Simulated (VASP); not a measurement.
# CsCu2I3: the band gap up a ladder of functionals, part 4 of 6

Which functional reproduces the measured band gap of CsCu2I3, and what does it cost? The start is a cell from a database of measured crystal structures.

VASP 6.6.1, plane waves and PAW; the level of theory is named at each step.

Still holding for the runs below: Spin-orbit coupling is off here; with elements this heavy it splits and shifts levels by tenths of an eV or more.

So far, least gap on mesh and path (eV): step 2 (bands, level LDA, k 2×2×3) 1.80; step 3 (bands, level PBEsol, k 2×2×3) 1.87; step 4 (bands, level r2SCAN, k 2×2×3) 2.49; step 5 (bands, level TB-mBJ, k 2×2×3) 2.94.

## Step 6: Bands with AM05, k 2×2×3

This step: AM05; plane waves and PAW (Cs_sv, Cu, I) (VASP 6.6.1).

AM05 is built from the electron gas and the surface model, and does well on lattice constants.

INCAR

```
SYSTEM = CsCu2I3
PREC = Accurate
ENCUT = 400
EDIFF = 1E-06
NELM = 100
ISMEAR = 0
SIGMA = 0.02
LREAL = .FALSE.
ALGO = Normal
GGA = AM
NBANDS = 80
LASPH = .TRUE.
LORBIT = 11
LWAVE = .FALSE.
LCHARG = .FALSE.
NCORE = 8
```

POSCAR

```
CsCu2I3
1.0
    5.2739500000     -6.5862500000      0.0000000000
    5.2739500000      6.5862500000      0.0000000000
    0.0000000000      0.0000000000      6.0971800000
Cs Cu I
2 4 6
Direct
    0.3278000000      0.6722000000      0.2500000000
    0.6722000000      0.3278000000      0.7500000000
    0.8510000000      0.8510000000      0.0000000000
    0.1490000000      0.1490000000      0.5000000000
    0.1490000000      0.1490000000      0.0000000000
    0.8510000000      0.8510000000      0.5000000000
    0.8796000000      0.1204000000      0.2500000000
    0.1204000000      0.8796000000      0.7500000000
    0.8360000000      0.5980000000      0.2500000000
    0.1640000000      0.4020000000      0.7500000000
    0.5980000000      0.8360000000      0.7500000000
    0.4020000000      0.1640000000      0.2500000000
```

KPOINTS

```
Automatic mesh
0
Gamma
2 2 3
0 0 0
```

KPOINTS_OPT

```
Line mode
12
Line-mode
Reciprocal
  0.00000000   0.00000000   0.00000000 GAMMA
  0.41030077   0.41030077   0.00000000 X

  0.41030077   0.41030077   0.00000000 X
  0.00000000   0.50000000   0.00000000 S

  0.00000000   0.50000000   0.00000000 S
  0.00000000   0.50000000   0.50000000 R

  0.00000000   0.50000000   0.50000000 R
  0.41030077   0.41030077   0.50000000 A

  0.41030077   0.41030077   0.50000000 A
  0.00000000   0.00000000   0.50000000 Z

  0.00000000   0.00000000   0.50000000 Z
  0.00000000   0.00000000   0.00000000 GAMMA

  0.00000000   0.00000000   0.00000000 GAMMA
 -0.50000000   0.50000000   0.00000000 Y

 -0.50000000   0.50000000   0.00000000 Y
 -0.41030077   0.58969923   0.00000000 X1

 -0.41030077   0.58969923   0.00000000 X1
 -0.41030077   0.58969923   0.50000000 A1

 -0.41030077   0.58969923   0.50000000 A1
 -0.50000000   0.50000000   0.50000000 T

 -0.50000000   0.50000000   0.50000000 T
 -0.50000000   0.50000000   0.00000000 Y

  0.00000000   0.00000000   0.50000000 Z
 -0.50000000   0.50000000   0.50000000 T
```

Potentials, in the order of the species: Cs_sv, Cu and I (PBE family, release 64).

Run with:

```bash
> mpirun -np 8 vasp_std
```

Output:

```text
[... set-up lines as in an earlier step ...]
 entering main loop
       N       E                     dE             d eps       ncg     rms          rms(c)
DAV:   1     0.864344742500E+03    0.86434E+03   -0.32552E+04   960   0.999E+02
DAV:   2     0.913164405226E+02   -0.77303E+03   -0.71971E+03   992   0.266E+02
DAV:   3    -0.263927798533E+02   -0.11771E+03   -0.11396E+03  1232   0.126E+02
DAV:   4    -0.351008967241E+02   -0.87081E+01   -0.86600E+01  1400   0.356E+01
[...]
DAV:  18    -0.340322355790E+02    0.48116E-04   -0.10241E-04  1528   0.147E-01    0.265E-02
DAV:  19    -0.340322412400E+02   -0.56611E-05   -0.74282E-05  1384   0.359E-02    0.183E-02
DAV:  20    -0.340322406171E+02    0.62296E-06   -0.46486E-06  1208   0.291E-02
   1 F= -.34032241E+02 E0= -.34032241E+02  d E =-.482795E-16
 Start KPOINTS_OPT (optional k-point list driver)
k-point batch [1-6\144]
       N       E                     dE             ncg
DAV:   1     0.420804257516E+04    0.21585E+04      960
DAV:   2    -0.378218143439E+03   -0.45863E+04     1016
DAV:   3    -0.110616144770E+04   -0.72794E+03     1240
DAV:   4    -0.115774473154E+04   -0.51583E+02     1352
[...]
DAV:   8    -0.115994970031E+04   -0.38697E-04     1408
DAV:   9    -0.115994970232E+04   -0.20074E-05      872
DAV:  10    -0.115994970240E+04   -0.86499E-07      640
[...]
k-point batch [139-144\144]
       N       E                     dE             ncg
DAV:   1     0.420384984616E+04   -0.73067E+04      960
DAV:   2    -0.386968189566E+03   -0.45908E+04     1008
DAV:   3    -0.111301795992E+04   -0.72605E+03     1208
DAV:   4    -0.116656961574E+04   -0.53552E+02     1352
[...]
DAV:   8    -0.116901106721E+04   -0.33478E-04     1360
DAV:   9    -0.116901106907E+04   -0.18604E-05     1040
DAV:  10    -0.116901106921E+04   -0.13745E-06      824
```

Wall time 2.8 min (8 MPI ranks of Intel Xeon 6975P-C (Granite Rapids), shared host); peak memory 1.6 GiB.

Parts of OUTCAR (step 6):

```text
  Total       -1.8096269     -0.8872053     -2.7288084      0.0000000      0.0000000      0.0000000
  in kB       -6.8448886     -3.3558418    -10.3216800      0.0000000      0.0000000      0.0000000
  external PRESSURE =      -6.8408035 kB  Pullay stress =       0.0000000 kB

 POSITION                                       TOTAL-FORCE (eV/Angst)
 -----------------------------------------------------------------------------------
      5.27395      2.26830      1.52429        -0.000000      0.004529     -0.000000
      5.27395     -2.26830      4.57288        -0.000000     -0.004529     -0.000000
      8.97626      0.00000      0.00000         0.129761     -0.000000     -0.000000
      1.57164      0.00000      3.04859        -0.129761     -0.000000      0.000000
      1.57164      0.00000      0.00000        -0.129761     -0.000000     -0.000000
      8.97626      0.00000      3.04859         0.129761     -0.000000     -0.000000
      5.27395     -5.00028      1.52429        -0.000000     -0.435911     -0.000000
      5.27395      5.00028      4.57288        -0.000000      0.435911      0.000000
      7.56284     -1.56753      1.52429         0.192543      0.167614     -0.000000
      2.98506      1.56753      4.57288        -0.192543     -0.167614      0.000000
      7.56284      1.56753      4.57288         0.192543     -0.167614     -0.000000
      2.98506     -1.56753      1.52429        -0.192543      0.167614      0.000000
 -----------------------------------------------------------------------------------
    total drift:                               -0.000000     -0.000000     -0.000000

  FREE ENERGIE OF THE ION-ELECTRON SYSTEM (eV)
  ---------------------------------------------------
  free  energy   TOTEN  =       -34.0322406171 eV

  energy  without entropy=      -34.0322406171  energy(sigma->0) =      -34.03224062

[... 2 parts as in an earlier step ...]

[... 1 further part left out ...]
[key lines of the parts left out:]
E-fermi :   3.1068
```

The electronic bands at the labelled points (eV, zero at the valence-band top; v1 is the highest filled band, c1 the lowest empty one):

```csv
point,v4,v3,v2,v1,c1,c2,c3,c4
Γ,-0.66,-0.21,-0.19,0.00,1.99,3.02,3.05,3.08
0.55 of the way,-0.59,-0.38,-0.27,-0.24,2.83,3.11,3.29,3.48
X,-0.73,-0.64,-0.25,-0.22,3.11,3.40,3.46,3.77
0.45 of the way,-0.71,-0.55,-0.24,-0.21,3.16,3.23,3.41,3.56
S,-0.64,-0.50,-0.25,-0.11,2.99,3.22,3.28,3.30
0.55 of the way,-0.52,-0.51,-0.22,-0.19,2.76,3.16,3.29,3.50
R,-0.41,-0.41,-0.37,-0.37,3.09,3.09,3.55,3.55
0.45 of the way,-0.47,-0.47,-0.34,-0.34,3.31,3.31,3.58,3.58
A,-0.47,-0.47,-0.32,-0.32,3.68,3.68,3.74,3.74
0.55 of the way,-0.45,-0.45,-0.37,-0.37,2.99,2.99,3.17,3.17
Z,-0.40,-0.40,-0.36,-0.36,2.69,2.69,2.93,2.93
0.45 of the way,-0.55,-0.41,-0.26,-0.13,2.68,2.83,3.15,3.21
Γ,-0.66,-0.21,-0.19,0.00,1.99,3.02,3.05,3.08
0.45 of the way,-0.69,-0.49,-0.20,-0.10,2.58,3.07,3.29,3.34
Y,-0.73,-0.72,-0.24,-0.21,3.10,3.38,3.49,3.68
0.45 of the way,-0.73,-0.69,-0.25,-0.21,3.10,3.39,3.48,3.70
X1,-0.73,-0.64,-0.25,-0.22,3.11,3.40,3.46,3.77
0.45 of the way,-0.69,-0.61,-0.32,-0.21,3.29,3.45,3.57,4.01
A1,-0.47,-0.47,-0.32,-0.32,3.68,3.68,3.74,3.74
0.45 of the way,-0.46,-0.46,-0.32,-0.32,3.71,3.71,3.84,3.84
T,-0.45,-0.45,-0.32,-0.32,3.72,3.72,3.91,3.91
0.55 of the way,-0.69,-0.65,-0.32,-0.21,3.48,3.48,3.57,4.10
Y,-0.73,-0.72,-0.24,-0.21,3.10,3.38,3.49,3.68
jump to Z,-0.40,-0.40,-0.36,-0.36,2.69,2.69,2.93,2.93
0.45 of the way,-0.41,-0.41,-0.39,-0.39,3.10,3.10,3.34,3.34
T,-0.45,-0.45,-0.32,-0.32,3.72,3.72,3.91,3.91
```

Of the projections kept (Cs, Cu, I), the largest for each band there; the rest of the weight can lie on other orbitals:

```csv
point,v4,v3,v2,v1,c1,c2,c3,c4
Γ,Cu 0.74,Cu 0.61,Cu 0.68,Cu 0.65,I 0.58,Cu 0.49,Cu 0.67,Cu 0.58
X,Cu 0.82,Cu 0.75,Cu 0.71,Cu 0.71,Cu 0.70,I 0.66,Cu 0.58,I 0.51
S,Cu 0.79,Cu 0.71,Cu 0.71,Cu 0.67,I 0.62,Cu 0.53,Cu 0.58,Cu 0.69
R,Cu 0.78,Cu 0.78,Cu 0.76,Cu 0.76,Cu 0.52,Cu 0.52,Cu 0.51,Cu 0.51
A,Cu 0.76,Cu 0.76,Cu 0.76,Cu 0.76,Cu 0.51,Cu 0.51,Cu 0.49,Cu 0.49
Z,Cu 0.77,Cu 0.77,Cu 0.76,Cu 0.76,Cu 0.49,Cu 0.49,Cu 0.55,Cu 0.55
```

The gap is 1.99 eV, direct at Γ. Against LDA that is +0.19 eV; this run took 0.65 times the core time.

## Step 7: Bands with LAK, k 2×2×3

This step: LAK; plane waves and PAW (Cs_sv, Cu, I) (VASP 6.6.1).

LAK is a meta-GGA built to open gaps without exact exchange.

INCAR: that of step 6 with these lines changed.

```diff
@@ -9,5 +9,5 @@
 ALGO = Normal
-GGA = AM
+METAGGA = LAK
+LASPH = .TRUE.
 NBANDS = 80
-LASPH = .TRUE.
 LORBIT = 11
```

POSCAR is that of step 6.

KPOINTS is that of step 6.

KPOINTS_OPT is that of step 6.

Run with:

```bash
> mpirun -np 8 vasp_std
```

Output:

```text
[... set-up lines as in an earlier step ...]
 entering main loop
       N       E                     dE             d eps       ncg     rms          rms(c)
DAV:   1     0.116632501673E+04    0.11663E+04   -0.32189E+04   960   0.994E+02
DAV:   2     0.394997922021E+03   -0.77133E+03   -0.71823E+03  1000   0.266E+02
DAV:   3     0.284841173165E+03   -0.11016E+03   -0.10618E+03  1216   0.123E+02
DAV:   4     0.277334938814E+03   -0.75062E+01   -0.74581E+01  1424   0.335E+01
[...]
DAV:  24     0.311728529327E+03   -0.21472E-05   -0.21240E-07   600   0.485E-03    0.936E-03
DAV:  25     0.311728525071E+03   -0.42554E-05   -0.24095E-07   576   0.345E-03    0.653E-03
DAV:  26     0.311728525889E+03    0.81740E-06   -0.13657E-07   552   0.318E-03
   1 F= 0.31172853E+03 E0= 0.31172853E+03  d E =-.328727E-19
 Start KPOINTS_OPT (optional k-point list driver)
k-point batch [1-6\144]
       N       E                     dE             ncg
DAV:   1     0.432896194892E+04    0.22794E+04      960
DAV:   2    -0.422109661354E+03   -0.47511E+04     1000
DAV:   3    -0.115961598103E+04   -0.73751E+03     1224
DAV:   4    -0.120869846056E+04   -0.49082E+02     1320
DAV:   5    -0.121061530499E+04   -0.19168E+01     1280
DAV:   6    -0.121074931110E+04   -0.13401E+00     1408
DAV:   7    -0.121075343950E+04   -0.41284E-02     1480
DAV:   8    -0.121075346856E+04   -0.29055E-04     1352
DAV:   9    -0.121075346945E+04   -0.89373E-06      824
[...]
k-point batch [139-144\144]
       N       E                     dE             ncg
DAV:   1     0.432409538833E+04   -0.71864E+04      960
DAV:   2    -0.434036107735E+03   -0.47581E+04     1008
DAV:   3    -0.116758844200E+04   -0.73355E+03     1216
DAV:   4    -0.121733191422E+04   -0.49743E+02     1336
[...]
DAV:   8    -0.121952896506E+04   -0.34379E-04     1344
DAV:   9    -0.121952896650E+04   -0.14339E-05      944
DAV:  10    -0.121952896659E+04   -0.91253E-07      776
```

It took 7 min on 8 MPI ranks; peak memory 1.7 GiB; 50 min of CPU time.

Parts of OUTCAR (step 7):

```text
  Total        2.8853681      3.1859132      2.7757835      0.0000000     -0.0000000      0.0000000
  in kB       10.9138650     12.0506726     10.4993628      0.0000000     -0.0000000      0.0000000
  external PRESSURE =      11.1546335 kB  Pullay stress =       0.0000000 kB

 POSITION                                       TOTAL-FORCE (eV/Angst)
 -----------------------------------------------------------------------------------
      5.27395      2.26830      1.52429        -0.000000     -0.005904     -0.000000
      5.27395     -2.26830      4.57288        -0.000000      0.005904      0.000000
      8.97626      0.00000      0.00000         0.087196      0.000000     -0.000000
      1.57164      0.00000      3.04859        -0.087196      0.000000     -0.000000
      1.57164      0.00000      0.00000        -0.087196      0.000000     -0.000000
      8.97626      0.00000      3.04859         0.087196      0.000000     -0.000000
      5.27395     -5.00028      1.52429        -0.000000      0.146289      0.000000
      5.27395      5.00028      4.57288        -0.000000     -0.146289     -0.000000
      7.56284     -1.56753      1.52429        -0.177059     -0.217626     -0.000000
      2.98506      1.56753      4.57288         0.177059      0.217626      0.000000
      7.56284      1.56753      4.57288        -0.177059      0.217626      0.000000
      2.98506     -1.56753      1.52429         0.177059     -0.217626     -0.000000
 -----------------------------------------------------------------------------------
    total drift:                               -0.000000     -0.000000     -0.000000

  FREE ENERGIE OF THE ION-ELECTRON SYSTEM (eV)
  ---------------------------------------------------
  free  energy   TOTEN  =       311.7285258887 eV

  energy  without entropy=      311.7285258887  energy(sigma->0) =      311.72852589

[... 2 parts as in an earlier step ...]

[... 1 further part left out ...]
[key lines of the parts left out:]
E-fermi :   3.2271
```

Electronic bands along the path, in eV, zero at the valence-band top; v1 is the highest filled band, c1 the lowest empty one:

```
          point     v4     v3     v2     v1    c1    c2    c3    c4
              Γ  -0.67  -0.22  -0.19   0.00  2.58  3.29  3.39  3.44
0.55 of the way  -0.59  -0.39  -0.25  -0.25  3.39  3.43  3.73  3.75
              X  -0.73  -0.63  -0.25  -0.23  3.55  3.80  3.90  4.16
0.45 of the way  -0.69  -0.55  -0.25  -0.21  3.57  3.78  3.78  3.96
              S  -0.62  -0.51  -0.26  -0.11  3.58  3.61  3.65  3.75
0.55 of the way  -0.51  -0.51  -0.23  -0.19  3.28  3.63  3.75  3.85
              R  -0.40  -0.40  -0.36  -0.36  3.62  3.62  4.03  4.03
0.45 of the way  -0.46  -0.46  -0.34  -0.34  3.83  3.83  4.06  4.06
              A  -0.47  -0.47  -0.32  -0.32  4.16  4.16  4.25  4.25
0.55 of the way  -0.45  -0.45  -0.37  -0.37  3.48  3.48  3.60  3.60
              Z  -0.39  -0.39  -0.36  -0.36  3.14  3.14  3.40  3.40
0.45 of the way  -0.56  -0.39  -0.27  -0.13  3.28  3.29  3.63  3.69
              Γ  -0.67  -0.22  -0.19   0.00  2.58  3.29  3.39  3.44
0.45 of the way  -0.70  -0.48  -0.20  -0.10  3.13  3.51  3.55  3.62
              Y  -0.73  -0.72  -0.24  -0.22  3.55  3.82  3.87  4.09
0.45 of the way  -0.73  -0.69  -0.24  -0.22  3.55  3.81  3.88  4.10
             X1  -0.73  -0.63  -0.25  -0.23  3.55  3.80  3.90  4.16
0.45 of the way  -0.68  -0.60  -0.31  -0.21  3.76  3.94  3.96  4.36
             A1  -0.47  -0.47  -0.32  -0.32  4.16  4.16  4.25  4.25
0.45 of the way  -0.46  -0.46  -0.32  -0.32  4.22  4.22  4.32  4.32
              T  -0.46  -0.46  -0.32  -0.32  4.24  4.24  4.34  4.34
0.55 of the way  -0.68  -0.63  -0.32  -0.21  3.93  3.94  3.96  4.31
              Y  -0.73  -0.72  -0.24  -0.22  3.55  3.82  3.87  4.09
      jump to Z  -0.39  -0.39  -0.36  -0.36  3.14  3.14  3.40  3.40
0.45 of the way  -0.41  -0.41  -0.38  -0.38  3.57  3.57  3.83  3.83
              T  -0.46  -0.46  -0.32  -0.32  4.24  4.24  4.34  4.34
```

Of the projections kept (Cs, Cu, I), the largest for each band there; the rest of the weight can lie on other orbitals:

| point | v4 | v3 | v2 | v1 | c1 | c2 | c3 | c4 |
| --- | --- | --- | --- | --- | --- | --- | --- | --- |
| Γ | Cu 0.78 | Cu 0.65 | Cu 0.71 | Cu 0.68 | I 0.57 | Cu 0.48 | Cu 0.58 | Cu 0.43 |
| X | Cu 0.84 | Cu 0.79 | Cu 0.74 | Cu 0.74 | Cu 0.70 | Cu 0.61 | I 0.61 | I 0.40 |
| S | Cu 0.81 | Cu 0.75 | Cu 0.74 | Cu 0.70 | I 0.58 | Cu 0.56 | Cu 0.60 | Cu 0.71 |
| R | Cu 0.81 | Cu 0.81 | Cu 0.79 | Cu 0.79 | Cu 0.56 | Cu 0.56 | Cu 0.54 | Cu 0.54 |
| A | Cu 0.79 | Cu 0.79 | Cu 0.79 | Cu 0.79 | Cu 0.54 | Cu 0.54 | Cu 0.48 | Cu 0.48 |
| Z | Cu 0.80 | Cu 0.80 | Cu 0.78 | Cu 0.78 | Cu 0.52 | Cu 0.52 | Cu 0.57 | Cu 0.57 |

The gap is 2.58 eV, direct at Γ. Against LDA that is +0.78 eV; this run took 1.6 times the core time.

## Step 8: Starting orbitals for the hybrid

This step: PBEsol; plane waves and PAW (Cs_sv, Cu, I) (VASP 6.6.1).

A hybrid converges badly from random orbitals, so a cheap semilocal run writes a WAVECAR on the same mesh first.

INCAR

```
SYSTEM = CsCu2I3
PREC = Accurate
ENCUT = 400
EDIFF = 1E-05
NELM = 100
ISMEAR = 0
SIGMA = 0.02
LREAL = .FALSE.
ALGO = Normal
GGA = PS
NBANDS = 64
LASPH = .TRUE.
LORBIT = 11
LWAVE = .TRUE.
LCHARG = .FALSE.
NCORE = 8
```

POSCAR is that of step 7.

KPOINTS is that of step 7.

Run with:

```bash
> mpirun -np 8 vasp_std
```

Output:

```text
[... set-up lines as in an earlier step ...]
 entering main loop
       N       E                     dE             d eps       ncg     rms          rms(c)
DAV:   1     0.890096839946E+03    0.89010E+03   -0.33335E+04   768   0.125E+03
DAV:   2     0.105153394362E+03   -0.78494E+03   -0.75473E+03   800   0.327E+02
DAV:   3    -0.282579217786E+02   -0.13341E+03   -0.13008E+03  1104   0.158E+02
DAV:   4    -0.381493030319E+02   -0.98914E+01   -0.98546E+01  1160   0.486E+01
DAV:   5    -0.384005206134E+02   -0.25122E+00   -0.25104E+00  1152   0.789E+00    0.123E+01
DAV:   6    -0.378814492437E+02    0.51907E+00   -0.31453E+01  1160   0.689E+01    0.908E+00
DAV:   7    -0.367336631357E+02    0.11478E+01   -0.69315E+00  1048   0.492E+01    0.484E+00
DAV:   8    -0.368561219254E+02   -0.12246E+00   -0.20025E+00  1304   0.130E+01    0.219E+00
DAV:   9    -0.367896200044E+02    0.66502E-01   -0.39710E-01  1160   0.913E+00    0.116E+00
DAV:  10    -0.367930388497E+02   -0.34188E-02   -0.24791E-02  1176   0.100E+00    0.840E-01
DAV:  11    -0.367907903489E+02    0.22485E-02   -0.24307E-02  1280   0.217E+00    0.175E-01
DAV:  12    -0.367910830236E+02   -0.29267E-03   -0.54032E-03  1160   0.645E-01    0.170E-01
DAV:  13    -0.367910757894E+02    0.72341E-05   -0.79665E-05  1008   0.507E-02
   1 F= -.36791076E+02 E0= -.36791076E+02  d E =-.687860E-23
 writing wavefunctions
```

Run time: 9.8 s. Hardware: 8 MPI ranks; peak memory 1.1 GiB; 69 s of CPU time.

Parts of OUTCAR (step 8):

```text
   k-points           NKPTS =      6   k-points in BZ     NKDIM =      6   number of bands    NBANDS=     64

   NELECT =     104.0000    total number of electrons

 E-fermi :   3.0485

 k-point     1 :       0.0000    0.0000    0.0000
  band No.  band energies     occupation
    ...
     48       2.1854      2.00000
     49       2.2439      2.00000
     50       2.7001      2.00000
     51       2.7229      2.00000
     52       2.9123      2.00000
     53       4.7781      0.00000
     54       5.8229      0.00000
     55       5.9152      0.00000
     56       5.9251      0.00000
     57       6.0701      0.00000
    ...

  Total       -4.6546608     -3.7829775     -5.5480265      0.0000000     -0.0000000      0.0000000
  in kB      -17.6061900    -14.3090601    -20.9853336      0.0000000     -0.0000000      0.0000000
  external PRESSURE =     -17.6335279 kB  Pullay stress =       0.0000000 kB

 POSITION                                       TOTAL-FORCE (eV/Angst)
 -----------------------------------------------------------------------------------
      5.27395      2.26830      1.52429        -0.000000      0.016031     -0.000000
      5.27395     -2.26830      4.57288        -0.000000     -0.016031      0.000000
      8.97626      0.00000      0.00000         0.128159     -0.000000      0.000000
      1.57164      0.00000      3.04859        -0.128159     -0.000000     -0.000000
      1.57164      0.00000      0.00000        -0.128159     -0.000000     -0.000000
      8.97626      0.00000      3.04859         0.128159     -0.000000      0.000000
      5.27395     -5.00028      1.52429        -0.000000     -0.384713     -0.000000
      5.27395      5.00028      4.57288        -0.000000      0.384713      0.000000
      7.56284     -1.56753      1.52429         0.166461      0.130053     -0.000000
      2.98506      1.56753      4.57288        -0.166461     -0.130053      0.000000
      7.56284      1.56753      4.57288         0.166461     -0.130053      0.000000
      2.98506     -1.56753      1.52429        -0.166461      0.130053     -0.000000
 -----------------------------------------------------------------------------------
    total drift:                               -0.000000     -0.000000     -0.000000

  FREE ENERGIE OF THE ION-ELECTRON SYSTEM (eV)
  ---------------------------------------------------
  free  energy   TOTEN  =       -36.7910757894 eV

  energy  without entropy=      -36.7910757894  energy(sigma->0) =      -36.79107579

[... 8 parts as in an earlier step ...]

[... 8 further parts left out ...]
```

The gap is read on the k-mesh alone, so it is an upper bound where the band edges lie off the mesh.

A gap read on the k-mesh alone can miss the band edges.

This step gave:

```
SCF cycles                     : 13
bands                          : 64
free energy (TOTEN)            : -36.79 eV
Fermi energy                   : 3.049 eV
pressure                       : -1.763 GPa
gap on the k-mesh              : 1.866 eV
least direct gap on the k-mesh : 1.866 eV
```

Force by atom:

| atom | x (eV/Å) | y (eV/Å) | z (eV/Å) | size |
| --- | --- | --- | --- | --- |
| Cs1 | 0.000 | 0.016 | 0.000 | 0.016 |
| Cs2 | 0.000 | -0.016 | 0.000 | 0.016 |
| Cu3 | 0.128 | 0.000 | 0.000 | 0.128 |
| Cu4 | -0.128 | 0.000 | 0.000 | 0.128 |
| Cu5 | -0.128 | 0.000 | 0.000 | 0.128 |
| Cu6 | 0.128 | 0.000 | 0.000 | 0.128 |
| I7 | 0.000 | -0.385 | 0.000 | 0.385 |
| I8 | 0.000 | 0.385 | 0.000 | 0.385 |
| I9 | 0.166 | 0.130 | 0.000 | 0.211 |
| I10 | -0.166 | -0.130 | 0.000 | 0.211 |
| I11 | 0.166 | -0.130 | 0.000 | 0.211 |
| I12 | -0.166 | 0.130 | 0.000 | 0.211 |

(Part 4 of 6 ends here.)

[Lines on the potential files, build, host, timing and source positions are cut from VASP's logs without a mark.]

[Logs are printed without paths, hosts, clocks, repeated set-up lines and the standing remarks that a program may print on its own settings, such as how far it seeks lower states.]

[Hosts, paths, dates, database ids (printed as entryN), source tags and the programs' standing remarks are cut or masked in the printed files.]

[A measured line is paired with the nearest computed mode of its activity, which favours agreement.]

[In band tables of VASP the shares of atoms and orbitals are scaled to a sum of 1 inside the atoms' spheres.]
